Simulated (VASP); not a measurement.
# Settings for InP: energy along a vibration (SMASS = -2)

InP, atoms displaced along the mode, 2 atoms in the cell. PBEsol, energy along a line of displacements; PAW potentials In_d, P (PBE set). VASP 6.6.1.

Wanted: harmonic frequency within 1 %.

Mode: optical mode at Gamma along x.

POSCAR of the starting run:
```
InP
1.0
    0.0000000000      2.9305000000      2.9305000000
    2.9305000000      0.0000000000      2.9305000000
    2.9305000000      2.9305000000      0.0000000000
In P
1 1
Direct
    0.0028998747     -0.0028998747     -0.0028998747
    0.2392503269      0.2607496731      0.2607496731

    0.0042490415   0.0000000000   0.0000000000
   -0.0157509585   0.0000000000   0.0000000000
```

The series start from k mesh: 5 × 5 × 5; Cutoff (eV): 340; Step along the mode (Å): 0.02; Electronic threshold (eV): 1e-7; Precision and projection: Accurate, reciprocal space. Each series keeps the choices made before it, and each single choice may use up half of a tolerance.

## k mesh

| k mesh | Harmonic frequency (THz) | Time (s) |
|---|---|---|
| 2 × 2 × 2 | 9.228 | 17 |
| 3 × 3 × 3 | 9.075 | 22 |
| 4 × 4 × 4 | 9.002 | 37 |
| 5 × 5 × 5 | 8.972 | 52 |
| 6 × 6 × 6 | 8.963 | 87 |
| 7 × 7 × 7 (reference) | 8.961 | 119 |

Chosen: 4 × 4 × 4, the loosest value from which every tighter one stays within half of the tolerance.

## Cutoff (eV)

| Cutoff (eV) | Harmonic frequency (THz) | Time (s) |
|---|---|---|
| 180 | 8.85 | 14 |
| 220 | 8.982 | 16 |
| 260 | 9.013 | 18 |
| 300 | 9.002 | 19 |
| 340 | 9.002 | 37 |
| 390 (reference) | 9.005 | 33 |

Chosen: 220.

## Electronic threshold (eV)

| Electronic threshold (eV) | Harmonic frequency (THz) | Time (s) |
|---|---|---|
| 0.001 | 8.985 | 15 |
| 0.0001 | 8.985 | 17 |
| 1e-5 | 8.986 | 18 |
| 1e-6 | 8.986 | 21 |
| 1e-7 | 8.986 | 21 |
| 1e-8 (reference) | 8.986 | 28 |

Chosen: 0.001.

## Precision and projection

| Precision and projection | Harmonic frequency (THz) | Time (s) |
|---|---|---|
| Accurate, reciprocal space | 8.985 | 15 |
| Normal, reciprocal space | 8.993 | 10 |
| Normal, Auto | 9.006 | 12 |

Chosen: Normal, reciprocal space; it saves 4.2 s of 15, less than 30 %.

Also changed on the way: Step along the mode (Å): 0.08.

## All choices together

| Input | Harmonic frequency (THz) | Time (s) |
|---|---|---|
| defaults on a coarse mesh (naive) | 8.876 | 3.0 |
| chosen settings | 8.993 | 10 |
| reference settings throughout | 8.945 | 124 |

The tolerance is met.

## The input

INCAR:
```
GGA      = PS             # functional
PREC     = Normal         # precision mode
ENCUT    = 220            # plane-wave cutoff, eV
EDIFF    = 0.001          # SCF threshold, eV
ALGO     = Normal         # electronic algorithm
LREAL    = False          # projectors in reciprocal space
LASPH    = True           # aspherical terms in the spheres
ISMEAR   = 0              # smearing method
SIGMA    = 0.03           # smearing width, eV
ISYM     = 0            
LWAVE    = False          # write WAVECAR
LCHARG   = False          # write CHGCAR
IBRION   = 0              # ionic algorithm
SMASS    = -2           
POTIM    = 1              # step
NSW      = 9              # ionic steps
NELMIN   = 4            
KPAR     = 2             
```

KPOINTS:
```
Automatic mesh
0
Gamma
  4 4 4
  0 0 0
```

POSCAR:
```
InP
1.0
    0.0000000000      2.9305000000      2.9305000000
    2.9305000000      0.0000000000      2.9305000000
    2.9305000000      2.9305000000      0.0000000000
In P
1 1
Direct
    0.0115994989     -0.0115994989     -0.0115994989
    0.2070013075      0.2929986925      0.2929986925

    0.0169961658   0.0000000000   0.0000000000
   -0.0630038342   0.0000000000   0.0000000000
```

Commands:
```
cat potpaw_PBE.64/In_d/POTCAR potpaw_PBE.64/P/POTCAR > POTCAR
mpirun -np 2 vasp_std > vasp.out
```

The naive input happens to agree within the tolerance here, in 3.0 s.

Limits: NELMIN = 4 forces that many electronic steps, so a loose EDIFF looks better here than it is.

The chosen input took VASP 6.6.1 10 s on 2 cores (Intel Xeon Platinum 8259CL @ 2.50GHz (Skylake/Cascade Lake)), a shared host.

## An input that fails: POTIM multiplies the typed steps tenfold

It runs to its end, but against the unchanged starting input it is off by 198 % in the harmonic frequency.

Changes against the starting input:
```
- POTIM = 1
+ POTIM = 10
```
